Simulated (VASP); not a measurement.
# GaNi (P4/mmm) in VASP: notebook

The runs below take GaNi through single point, with PBEsol.

Program: VASP 6.6.1. These are calculated values, not measurements. Logs are shortened: lines on timing, memory, paths and dates and some standing lists are left out, and cuts for length are marked.

## Step 1: The cell of the first run

It takes space group P4/mmm (No. 123, tetragonal). Conventional cell: a = 2.814 Å, b = 2.814 Å, c = 2.886 Å, α = 90.00°, β = 90.00°, γ = 90.00°. Around Ga (site symmetry 4/mmm) lie 8 Ni at 2.46 Å and 4 Ga at 2.81 Å. Ni (site symmetry 4/mmm) is surrounded by 8 Ga at 2.46 Å and 4 Ni at 2.81 Å.

## Step 2: Single point, PBEsol (strain -0.025 along x and y, +0.000 along z, atoms carried along)

File INCAR:

```
SYSTEM = GaNi
PREC = Accurate
ENCUT = 520
EDIFF = 1E-6
ISMEAR = 0
SIGMA = 0.15
LREAL = .FALSE.
LASPH = .TRUE.
NELM = 100
ALGO = Fast
ISIF = 2
LWAVE = .FALSE.
LCHARG = .TRUE.
GGA = PS
LELF = .TRUE.
LVHAR = .TRUE.
NBANDS = 18
```

File KPOINTS:

```
regular mesh
0
G
  16 16 16
  0 0 0
```

File POSCAR:

```
GaNi
1.0
    2.8138500000      0.0000000000      0.0000000000
    0.0000000000      2.8138500000      0.0000000000
    0.0000000000      0.0000000000      2.8860000000
Ga Ni
1 1
Direct
    0.0000000000      0.0000000000      0.0000000000
    0.5000000000      0.5000000000      0.5000000000
```

Potentials or basis: VASP PAW PBE potentials, release 64 (Ga_d, Ni).

Command:

```
$ cat potpaw_PBE.64/Ga_d/POTCAR potpaw_PBE.64/Ni/POTCAR > POTCAR
$ mpirun -np 1 vasp_std > vasp.out
```

OUTCAR:

```text
SYSTEM = GaNi
   PREC = Accurate
   ENCUT = 520
   EDIFF = 1E-6
   ISMEAR = 0
   LREAL = .FALSE.
   LASPH = .TRUE.
   NELM = 100
   ISIF = 2
   GGA = PS

 ion  position               nearest neighbor table
   1  0.000  0.000  0.000-   2 2.46   2 2.46   2 2.46   2 2.46   2 2.46   2 2.46   2 2.46   2 2.46

   2  0.500  0.500  0.500-   1 2.46   1 2.46   1 2.46   1 2.46   1 2.46   1 2.46   1 2.46   1 2.46

  LATTYP: Found a simple tetragonal cell.
 ALAT       =     2.8138500000
 C/A-ratio  =     1.0256410256

  Lattice vectors:

 A1 = (   2.8138500000,   0.0000000000,   0.0000000000)
 A2 = (   0.0000000000,   2.8138500000,   0.0000000000)
 A3 = (   0.0000000000,   0.0000000000,   2.8860000000)

Analysis of symmetry for initial positions (statically):
=====================================================================
 Subroutine PRICEL returns:
 Original cell was already a primitive cell.

 Routine SETGRP: Setting up the symmetry group for a
 simple tetragonal supercell.

 Subroutine GETGRP returns: Found 16 space group operations
 (whereof 16 operations were pure point group operations)
 out of a pool of 16 trial point group operations.

The static configuration has the point symmetry D_4h.

Analysis of symmetry for dynamics (positions and initial velocities):
=====================================================================
 Subroutine PRICEL returns:
 Original cell was already a primitive cell.

 Routine SETGRP: Setting up the symmetry group for a
 simple tetragonal supercell.

 Subroutine GETGRP returns: Found 16 space group operations
 (whereof 16 operations were pure point group operations)
 out of a pool of 16 trial point group operations.

The dynamic configuration has the point symmetry D_4h.

 Subroutine INISYM returns: Found 16 space group operations
 (whereof 16 operations are pure point group operations),
 and found     1 'primitive' translations

----------------------------------------------------------------------------------------

                                     Primitive cell

  volume of cell :      22.8506

  direct lattice vectors                    reciprocal lattice vectors
     2.813850000  0.000000000  0.000000000     0.355384971  0.000000000  0.000000000
     0.000000000  2.813850000  0.000000000     0.000000000  0.355384971  0.000000000
     0.000000000  0.000000000  2.886000000     0.000000000  0.000000000  0.346500347

  length of vectors
     2.813850000  2.813850000  2.886000000     0.355384971  0.355384971  0.346500347

  position of ions in fractional coordinates (direct lattice)
[... 76 lines left out ...]
   LASPH  =      T    aspherical Exc in radial PAW
   ENCUT  =  520.0 eV  38.22 Ry    6.18 a.u.   5.23  5.23  5.37*2*pi/ulx,y,z
   NELM   =    100;   NELMIN=  2; NELMDL= -5     # of ELM steps
   EDIFF  = 0.1E-05   stopping-criterion for ELM
   LREAL  =      F    real-space projection
   EDIFFG = 0.1E-04   stopping-criterion for IOM
   NSW    =      0    number of steps for IOM
   IBRION =     -1    ionic relax: 0-MD 1-quasi-New 2-CG
   NFREE  =      0    steps in history (QN), initial steepest desc. (CG)
   ISIF   =      2    stress and relaxation
   ISYM   =      2    0-nonsym 1-usesym 2-fastsym
   POTIM  = 0.5000    time-step for ionic-motion
   TEBEG  =    0.0;   TEEND  =   0.0 temperature during run
   PSTRESS=    0.0 pullay stress
   NELECT =      23.0000    total number of electrons
   NUPDOWN=      -1.0000    fix difference up-down
   EMIN   =  10.00;   EMAX   =-10.00  energy-range for DOS
   EFERMI =   0.00;   METHOD = LEGACY
   ISMEAR =     0;   SIGMA  =   0.15  broadening in eV -4-tet -1-fermi 0-gaus
   EFERMI_NEDOS =   21; number of points for ismear=-14 and -15
   IALGO  =     68    algorithm
   IMIX   =      4    mixing-type and parameters
     AMIX     =   0.40;   BMIX     =  1.00
     AMIX_MAG =   1.60;   BMIX_MAG =  1.00
  volume/ion in A,a.u.               =      11.43        77.10
  Fermi-wavevector in a.u.,A,eV,Ry     =   1.640658  3.100394 36.623597  2.691758
  Thomas-Fermi vector in A             =   2.731259
   LORBIT       =      0    0 simple, 1 ext, 2 COOP (PROOUT), +10 PAW based schemes
   GGA     = PS    functional components
   LHFCALC =     F    Hartree Fock is set to
   AEXX    =    0.0000 exact exchange contribution
   IVDW    =     0    specifies the selected vdW correction
   LEPSILON=     F    determine dielectric tensor
   LRPA    =     F    only Hartree local field effects (RPA)
 non-spin polarized calculation
 RMM-DIIS sequential band-by-band and
 Gauss-broadening in eV      SIGMA  =   0.15
  energy-cutoff  :      520.00
  volume of cell :       22.85
 maximum number of plane-waves:       633
 NGX is ok and might be reduce to    24
   NGX = 11   NGY = 11   NGZ = 11

 number of electron      22.9999997 magnetization

 Free energy of the ion-electron system (eV)
  ---------------------------------------------------
  ext. energy  EPLUGINS =         0.00000000
  ---------------------------------------------------
  free energy    TOTEN  =       -10.31330533 eV

  energy without entropy =      -10.30502517  energy(sigma->0) =      -10.30916525

 E-fermi :  10.0201     XC(G=0): -13.5414

 val. band max:       10.0171629579   @ k =   0.5000   0.3750   0.3125
 cond. band min:      10.0204394060   @ k =   0.3750   0.3125   0.5000
 fundamental gap:      0.0032764481
 Fermi energy:        10.0200694147

 k-point     1 :       0.0000    0.0000    0.0000
  band No.  band energies     occupation
      1      -5.3423      2.00000
      2      -5.3152      2.00000
      3      -4.9417      2.00000
      4      -4.9417      2.00000
      5      -4.9274      2.00000
      6      -2.6680      2.00000
[... 481 lines left out ...]
      5      -4.9390      2.00000
      6       1.9712      2.00000
[... 10 lines left out ...]
     17      22.5065      0.00000
     18      25.0495      0.00000

 [... further k-points ...]
[... 5 lines left out ...]
  --------------------------------------------------------------------------------------
  -------------------------------------------------------------------------------------
  Total        1.1498702      1.1498702      1.0098872      0.0000000     -0.0000000      0.0000000
  in kB       80.6234119     80.6234119     70.8084749      0.0000000     -0.0000000      0.0000000
  external PRESSURE =      77.3517662 kB  Pullay stress =       0.0000000 kB

 VOLUME and BASIS-vectors are now :
 -----------------------------------------------------------------------------
  energy-cutoff  :      520.00
  volume of cell :       22.85
      direct lattice vectors                 reciprocal lattice vectors
     2.813850000  0.000000000  0.000000000     0.355384971  0.000000000  0.000000000
     0.000000000  2.813850000  0.000000000     0.000000000  0.355384971  0.000000000
     0.000000000  0.000000000  2.886000000     0.000000000  0.000000000  0.346500347

 POSITION                                       TOTAL-FORCE (eV/Angst)
 -----------------------------------------------------------------------------------
      0.00000      0.00000      0.00000         0.000000      0.000000      0.000000
      1.40692      1.40692      1.44300         0.000000      0.000000      0.000000
 -----------------------------------------------------------------------------------
    total drift:                                0.000000      0.000000     -0.000000

  FREE ENERGIE OF THE ION-ELECTRON SYSTEM (eV)
  ---------------------------------------------------
  free  energy   TOTEN  =       -10.3133053253 eV

  energy  without entropy=      -10.3050251720  energy(sigma->0) =      -10.30916525
```

It took 87 s on 1 thread of Intel Xeon Platinum 8375C at 2.90GHz (Ice Lake), shared host; peak memory 0.28 GiB.

Results:

```
Free energy            : -10.3133 eV
Pressure               : 7.7 GPa
Band gap on the k mesh : none (metal or under the smearing width)
```

Levels at points of the mesh, in eV from the Fermi level:
| k point | band 9 | band 10 | band 11 | band 12 | band 13 | band 14 | band 15 | band 16 |
| --- | --- | --- | --- | --- | --- | --- | --- | --- |
| (0.00, 0.00, 0.00) | -1.54 | -1.54 | -1.47 | 4.45 | 5.38 | 5.38 | 10.56 | 11.10 |
| (0.50, 0.00, 0.00) | -2.54 | -2.37 | -1.54 | -0.60 | 10.24 | 10.98 | 11.70 | 11.93 |
| (0.50, 0.50, 0.00) | -2.99 | -2.01 | -2.01 | -0.98 | 1.77 | 2.66 | 11.48 | 14.86 |
| (0.00, 0.00, 0.50) | -2.38 | -2.38 | -1.48 | -0.80 | 10.72 | 10.72 | 11.93 | 12.68 |
| (0.50, 0.00, 0.50) | -3.08 | -1.94 | -1.91 | -1.05 | 1.61 | 2.40 | 12.12 | 15.48 |
| (0.50, 0.50, 0.50) | -1.03 | -0.95 | 0.83 | 3.52 | 3.52 | 3.54 | 4.16 | 4.16 |

Caveat: the PAW data sets were made with another functional, which shifts forces and pressure a little. Spin polarisation is off, so any magnetic state and its effect on volume and gap are missing.

## Step 3: Single point, PBEsol (strain +0.000 along x and y, -0.025 along z, atoms carried along)

File INCAR:

```
PREC = Accurate
ENCUT = 520
EDIFF = 1E-6
ISMEAR = 0
SIGMA = 0.15
LREAL = False
LASPH = True
NELM = 60
ALGO = Fast
ISIF = 2
LWAVE = False
LCHARG = False
GGA = PS
NBANDS = 18
```

File KPOINTS:

```
regular mesh
0
Gamma
  16 16 16
```

File POSCAR:

```
GaNi
1.0
    2.8860000000      0.0000000000      0.0000000000
    0.0000000000      2.8860000000      0.0000000000
    0.0000000000      0.0000000000      2.8138500000
Ga Ni
1 1
Direct
    0.0000000000      0.0000000000      0.0000000000
    0.5000000000      0.5000000000      0.5000000000
```

Potentials or basis: VASP PAW PBE potentials, release 64 (Ga_d, Ni).

Command:

```
$ cat potpaw_PBE.64/Ga_d/POTCAR potpaw_PBE.64/Ni/POTCAR > POTCAR
$ mpirun -np 1 vasp_std > vasp.out
```

It took 86 s on 1 thread of Intel Xeon Platinum 8375C at 2.90GHz (Ice Lake), shared host; peak memory 0.28 GiB.

Results (log left out):

| Item | Value |
| --- | --- |
| Free energy | -10.3312 eV |
| Pressure | 2.6 GPa |
| Band gap on the k mesh | none (metal or under the smearing width) |

Stress tensor (GPa, compression positive):
```
2.28 0.00 0.00
0.00 2.28 0.00
0.00 0.00 3.33
```

Levels at points of the mesh, in eV from the Fermi level:
| k point | band 9 | band 10 | band 11 | band 12 | band 13 | band 14 | band 15 | band 16 |
| --- | --- | --- | --- | --- | --- | --- | --- | --- |
| (0.00, 0.00, 0.00) | -1.51 | -1.44 | -1.44 | 4.69 | 4.69 | 5.61 | 10.54 | 10.77 |
| (0.50, 0.00, 0.00) | -2.40 | -2.24 | -1.44 | -0.71 | 10.08 | 10.84 | 11.66 | 11.92 |
| (0.50, 0.50, 0.00) | -3.02 | -1.83 | -1.83 | -1.03 | 1.46 | 2.23 | 12.08 | 15.57 |
| (0.00, 0.00, 0.50) | -2.39 | -2.39 | -1.50 | -0.52 | 10.34 | 10.34 | 11.65 | 12.12 |
| (0.50, 0.00, 0.50) | -2.92 | -1.93 | -1.90 | -0.97 | 1.61 | 2.50 | 11.44 | 14.85 |
| (0.50, 0.50, 0.50) | -0.99 | -0.92 | 0.68 | 3.49 | 3.51 | 3.51 | 3.98 | 4.26 |

Caveat: the PAW data sets were made with another functional, which shifts forces and pressure a little. Spin polarisation is off, so any magnetic state and its effect on volume and gap are missing.

## Step 4: Single point, PBEsol (strain -0.025 along x and y, +0.025 along z, atoms carried along)

File INCAR:

```
SYSTEM = GaNi
PREC = Accurate
ENCUT = 520
EDIFF = 1E-7
ISMEAR = 0
SIGMA = 0.15
LREAL = .False.
LASPH = .True.
NELM = 80
ALGO = Fast
ISIF = 2
LWAVE = .False.
LCHARG = .False.
GGA = PS
NBANDS = 18
```

File KPOINTS:

```
regular mesh
0
Gamma
  16 16 16
  0 0 0
```

File POSCAR:

```
GaNi
1.0
    2.8138500000      0.0000000000      0.0000000000
    0.0000000000      2.8138500000      0.0000000000
    0.0000000000      0.0000000000      2.9581500000
Ga Ni
1 1
Direct
    0.0000000000      0.0000000000      0.0000000000
    0.5000000000      0.5000000000      0.5000000000
```

Command:

```
$ cat potpaw_PBE.64/Ga_d/POTCAR potpaw_PBE.64/Ni/POTCAR > POTCAR
$ mpirun -np 1 vasp_std > vasp.out
```

Wall time 71 s (1 thread of Intel Xeon 6975P-C (Granite Rapids), shared host); peak memory 0.28 GiB.

The run converged. Its results:

```
Free energy            : -10.3279 eV
Pressure               : 2.6 GPa
Band gap on the k mesh : none (metal or under the smearing width)
```

Stress tensor (GPa, compression positive):
```
3.19 0.00 0.00
0.00 3.19 0.00
0.00 0.00 1.57
```

Levels at points of the mesh, in eV from the Fermi level:
```tsv
k point	band 8	band 9	band 10	band 11	band 12	band 13	band 14	band 15	band 16	band 17
(0.00, 0.00, 0.00)	-3.03	-1.50	-1.50	-1.38	3.83	5.60	5.60	9.95	11.15	12.48
(0.50, 0.00, 0.00)	-2.81	-2.56	-2.23	-1.50	-0.53	9.66	11.09	11.24	11.29	13.05
(0.50, 0.50, 0.00)	-3.21	-2.84	-2.00	-2.00	-0.91	1.76	2.75	10.87	14.28	14.28
(0.00, 0.00, 0.50)	-2.89	-2.25	-2.25	-1.39	-0.90	10.58	10.58	11.90	12.68	12.68
(0.50, 0.00, 0.50)	-3.39	-3.02	-1.85	-1.81	-1.04	1.46	2.26	12.10	15.48	15.67
(0.50, 0.50, 0.50)	-4.41	-1.03	-0.89	0.70	3.50	3.50	3.53	3.99	3.99	4.54
```

Caveat: the PAW data sets were made with another functional, which shifts forces and pressure a little. Spin polarisation is off, so any magnetic state and its effect on volume and gap are missing.

## Step 5: Overview

```tsv
cell	further INCAR settings	gap on the mesh (eV)	pressure (GPa)
strain -0.025 along x and y, +0.000 along z, atoms carried along	ALGO = Fast; EDIFF = 1e-06; NBANDS = 18	none	7.7
strain +0.000 along x and y, -0.025 along z, atoms carried along	ALGO = Fast; EDIFF = 1e-06; NBANDS = 18	none	2.6
strain -0.025 along x and y, +0.025 along z, atoms carried along	ALGO = Fast; EDIFF = 1e-07; NBANDS = 18	none	2.6
```

Alike in all rows: task single point; level PBEsol; potentials or basis VASP PAW PBE potentials, release 64 (Ga_d, Ni); no spin polarisation; k mesh 16 × 16 × 16; cutoff (eV) 520; smearing gaussian 0.15 eV.

Caveats: the PAW data sets were made with another functional, which shifts forces and pressure a little.

Total energies depend on the potentials used, so only differences within one code and one set of settings carry meaning.
